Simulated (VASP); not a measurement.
# Si (I4_1/amd) in VASP: further runs, part 2 of 2

VASP 6.6.1. The steps go on from the part before.

### Step 3. Single point, revPBE

INCAR reads:

```
PREC = Accurate
ENCUT = 520
EDIFF = 1E-6
ISMEAR = -1
SIGMA = 0.05
LREAL = F
LASPH = T
NELM = 60
ALGO = Normal
ISIF = 2
LWAVE = F
LCHARG = T
GGA = RE
LELF = T
LVHAR = T
NBANDS = 11
```

KPOINTS reads:

```
Automatic mesh
0
Gamma
  11 11 11
```

POSCAR reads:

```
Si
1.0
   -2.3713723045      2.3713723045      1.3292653899
    2.3713723045     -2.3713723045      1.3292653899
    2.3713723045      2.3713723045     -1.3292653899
Si
2
Direct
    0.5000000000      0.5000000000      0.0000000000
    0.2500000000      0.7500000000      0.5000000000
```

Potentials or basis: VASP PAW PBE potentials, release 64 (Si).

On the command line:

```console
$ cat potpaw_PBE.64/Si/POTCAR > POTCAR
$ mpirun -np 1 vasp_std > vasp.out
```

OUTCAR:

```text
PREC = Accurate
   ENCUT = 520
   EDIFF = 1E-6
   ISMEAR = -1
   LREAL = F
   LASPH = T
   NELM = 60
   ISIF = 2
   GGA = RE

 ion  position               nearest neighbor table
   1  0.500  0.500  0.000-   2 2.46   2 2.46   2 2.46   2 2.46   2 3.10   2 3.10   2 3.10   2 3.10

   2  0.250  0.750  0.500-   1 2.46   1 2.46   1 2.46   1 2.46   1 3.10   1 3.10   1 3.10   1 3.10

  LATTYP: Found a body centered tetragonal cell.
 ALAT       =     4.7427446090
 C/A-ratio  =     0.5605468983

  Lattice vectors:

[... 515 lines left out ...]
      6      14.4330      0.00000
      7      16.7021      0.00000
      8      18.2206      0.00000
      9      18.7874      0.00000
     10      19.5460      0.00000
     11      21.0181      0.00000

 [... further k-points ...]
[... 5 lines left out ...]
  --------------------------------------------------------------------------------------
  -------------------------------------------------------------------------------------
  Total        0.8659575      0.8659575      0.5240939      0.0000000      0.0000000      0.0000000
  in kB       46.4019216     46.4019216     28.0833232      0.0000000      0.0000000      0.0000000
  external PRESSURE =      40.2957221 kB  Pullay stress =       0.0000000 kB

 VOLUME and BASIS-vectors are now :
 -----------------------------------------------------------------------------
  energy-cutoff  :      520.00
  volume of cell :       29.90
      direct lattice vectors                 reciprocal lattice vectors
    -2.371372304  2.371372304  1.329265390     0.000000000  0.210848376  0.376147610
     2.371372304 -2.371372304  1.329265390     0.210848376  0.000000000  0.376147610
     2.371372304  2.371372304 -1.329265390     0.210848376  0.210848376  0.000000000

 POSITION                                       TOTAL-FORCE (eV/Angst)
 -----------------------------------------------------------------------------------
      0.00000      0.00000      1.32927        -0.000000     -0.000000     -0.000000
      2.37137     -0.00000      0.66463         0.000000      0.000000      0.000000
 -----------------------------------------------------------------------------------
    total drift:                                0.000000      0.000000      0.000000

  FREE ENERGIE OF THE ION-ELECTRON SYSTEM (eV)
  ---------------------------------------------------
  free  energy   TOTEN  =        -9.7822791234 eV

  energy  without entropy=       -9.7754523180  energy(sigma->0) =       -9.77886572
```

It took 43 s on 1 thread of Intel Xeon Platinum 8375C at 2.90GHz (Ice Lake), shared host; peak memory 0.16 GiB.

What came out:

- Free energy: -9.7823 eV
- Pressure: 4.0 GPa
- Band gap on the k mesh: zero (band 4 reaches 11.81 eV, above the bottom of band 5 at 5.80 eV)

Stress tensor (GPa, compression positive):
```
4.64 0.00 0.00
0.00 4.64 0.00
0.00 0.00 2.81
```

Levels at points of the mesh, in eV from the Fermi level:
```
           k point  band 2  band 3  band 4  band 5  band 6  band 7
(0.00, 0.00, 0.00)   -2.46   -2.46   -1.71    1.51    7.49    9.18
```

Caveat: the PAW data sets were made with another functional, which shifts forces and pressure a little.

### Step 4. Single point, BLYP

INCAR reads:

```
  AGGAC = 1.0
  AGGAX = 1.0
  ALDAC = 0.0
  ALDAX = 1.0
  ALGO = Normal
  EDIFF = 1E-7
  ENCUT = 520
  GGA = B5
  ISIF = 2
  ISMEAR = -1
  LASPH = True
  LCHARG = True
  LELF = True
  LREAL = False
  LVHAR = True
  LWAVE = False
  NBANDS = 11
  NELM = 100
  PREC = Accurate
  SIGMA = 0.05
```

KPOINTS reads:

```
k-points
0
Gamma
  11 11 11
```

POSCAR is that of step 3.

On the command line:

```console
$ cat potpaw_PBE.64/Si/POTCAR > POTCAR
$ mpirun -np 1 vasp_std > vasp.out
```

Run time: 64 s. Hardware: 1 thread of Intel Xeon Platinum 8375C at 2.90GHz (Ice Lake), shared host; peak memory 0.17 GiB.

It converged, with:

| Quantity | Value |
| --- | --- |
| Free energy | -8.1815 eV |
| Pressure | 10.7 GPa |
| Band gap on the k mesh | zero (band 4 reaches 12.21 eV, above the bottom of band 5 at 6.30 eV) |

Stress tensor (GPa, compression positive):
```
10.78  0.00  0.00
 0.00 10.78  0.00
 0.00  0.00 10.41
```

Levels at points of the mesh, in eV from the Fermi level:
```tsv
k point	band 1	band 2	band 3	band 4	band 5	band 6	band 7	band 8	band 9
(0.00, 0.00, 0.00)	-13.84	-2.46	-2.46	-1.89	1.95	7.37	8.95	9.04	9.04
```

Caveat: the PAW data sets were made with another functional, which shifts forces and pressure a little.

### Step 5. Single point, PBE

INCAR reads:

```
SYSTEM = Si
  ALGO = Normal
  EDIFF = 1E-7
  ENCUT = 520
  GGA = PE
  ISIF = 2
  ISMEAR = 0
  LASPH = .TRUE.
  LCHARG = .FALSE.
  LREAL = .FALSE.
  LWAVE = .FALSE.
  NBANDS = 11
  NELM = 80
  PREC = Accurate
  SIGMA = 0.014
```

KPOINTS reads:

```
k-points
0
G
  11 11 11
  0 0 0
```

POSCAR is that of step 4.

Potentials or basis: VASP PAW PBE potentials, release 64 (Si).

On the command line:

```console
$ cat potpaw_PBE.64/Si/POTCAR > POTCAR
$ mpirun -np 1 vasp_std > vasp.out
```

OUTCAR:

```text
SYSTEM = Si
   EDIFF = 1E-7
   ENCUT = 520
   GGA = PE
   ISIF = 2
   ISMEAR = 0
   LASPH = .TRUE.
   LREAL = .FALSE.
   NELM = 80
   PREC = Accurate

 ion  position               nearest neighbor table
   1  0.500  0.500  0.000-   2 2.46   2 2.46   2 2.46   2 2.46   2 3.10   2 3.10   2 3.10   2 3.10

   2  0.250  0.750  0.500-   1 2.46   1 2.46   1 2.46   1 2.46   1 3.10   1 3.10   1 3.10   1 3.10

  LATTYP: Found a body centered tetragonal cell.
 ALAT       =     4.7427446090
 C/A-ratio  =     0.5605468983

  Lattice vectors:

 A1 = (  -2.3713723045,   2.3713723045,   1.3292653899)
[... 517 lines left out ...]
      8      18.1181      0.00000
      9      18.6845      0.00000
     10      19.5127      0.00000
     11      20.9699      0.00000

 [... further k-points ...]
[... 5 lines left out ...]
  --------------------------------------------------------------------------------------
  -------------------------------------------------------------------------------------
  Total        0.6780249      0.6780249      0.4136141      0.0000000      0.0000000      0.0000000
  in kB       36.3316426     36.3316426     22.1633145      0.0000000      0.0000000      0.0000000
  external PRESSURE =      31.6088665 kB  Pullay stress =       0.0000000 kB

 VOLUME and BASIS-vectors are now :
 -----------------------------------------------------------------------------
  energy-cutoff  :      520.00
  volume of cell :       29.90
      direct lattice vectors                 reciprocal lattice vectors
    -2.371372304  2.371372304  1.329265390     0.000000000  0.210848376  0.376147610
     2.371372304 -2.371372304  1.329265390     0.210848376  0.000000000  0.376147610
     2.371372304  2.371372304 -1.329265390     0.210848376  0.210848376  0.000000000

 POSITION                                       TOTAL-FORCE (eV/Angst)
 -----------------------------------------------------------------------------------
      0.00000      0.00000      1.32927        -0.000000      0.000000      0.000000
      2.37137     -0.00000      0.66463         0.000000     -0.000000     -0.000000
 -----------------------------------------------------------------------------------
    total drift:                                0.000000      0.000000      0.000000

  FREE ENERGIE OF THE ION-ELECTRON SYSTEM (eV)
  ---------------------------------------------------
  free  energy   TOTEN  =       -10.2459607026 eV

  energy  without entropy=      -10.2457856208  energy(sigma->0) =      -10.24587316
```

OSZICAR:

```text
N       E                     dE             d eps       ncg     rms          rms(c)
DAV:   1     0.586864361973E+01    0.58686E+01   -0.34362E+03  2772   0.612E+02
DAV:   2    -0.982883446955E+01   -0.15697E+02   -0.15106E+02  3613   0.855E+01
DAV:   3    -0.102611548010E+02   -0.43232E+00   -0.42856E+00  3631   0.116E+01
DAV:   4    -0.102630131764E+02   -0.18584E-02   -0.18581E-02  3339   0.944E-01
DAV:   5    -0.102630213071E+02   -0.81307E-05   -0.81299E-05  3480   0.563E-02    0.423E+00
DAV:   6    -0.102526421667E+02    0.10379E-01   -0.41965E-03  3251   0.329E-01    0.246E+00
DAV:   7    -0.102459657950E+02    0.66764E-02   -0.98189E-03  3066   0.533E-01    0.218E-01
DAV:   8    -0.102459736428E+02   -0.78479E-05   -0.65970E-04  3315   0.148E-01    0.667E-02
DAV:   9    -0.102459610231E+02    0.12620E-04   -0.28378E-05  3429   0.291E-02    0.259E-02
DAV:  10    -0.102459606618E+02    0.36133E-06   -0.23384E-06  3422   0.961E-03    0.698E-03
DAV:  11    -0.102459607026E+02   -0.40798E-07   -0.65504E-08  2153   0.157E-03
   1 F= -.10245961E+02 E0= -.10245873E+02  d E =-.175082E-03
```

Run time: 53 s. Hardware: 1 thread of Intel Xeon Platinum 8375C at 2.90GHz (Ice Lake), shared host; peak memory 0.16 GiB.

What came out:

| Quantity | Value |
| --- | --- |
| Free energy | -10.2460 eV |
| Pressure | 3.2 GPa |
| Band gap on the k mesh | zero (band 4 reaches 11.76 eV, above the bottom of band 5 at 5.74 eV) |

Levels at points of the mesh, in eV from the Fermi level:
| k point | band 1 | band 2 | band 3 | band 4 | band 5 | band 6 | band 7 | band 8 |
| --- | --- | --- | --- | --- | --- | --- | --- | --- |
| (0.00, 0.00, 0.00) | -13.92 | -2.46 | -2.46 | -1.76 | 1.54 | 7.50 | 9.12 | 9.13 |

### Step 6. Overview

| level | smearing | gap on the mesh (eV) | pressure (GPa) |
| --- | --- | --- | --- |
| RPBE | fermi-dirac 0.05 eV | none | 4.3 |
| revPBE | fermi-dirac 0.05 eV | none | 4.0 |
| BLYP | fermi-dirac 0.05 eV | none | 10.7 |
| PBE | gaussian 0.014 eV | none | 3.2 |

Alike in all rows: task single point; potentials or basis VASP PAW PBE potentials, release 64 (Si); no spin polarisation; cell as given; k mesh 11 × 11 × 11; cutoff (eV) 520.

Every run on the cell as given and a fine mesh finds a metal. The pressure there spans 3.2 GPa (PBE) to 10.7 GPa (BLYP); a positive pressure means that this level wants a larger cell, a negative one a smaller.

Caveats: the PAW data sets were made with another functional, which shifts forces and pressure a little (some runs).

Absolute energies hang on the potentials; compare differences alone.
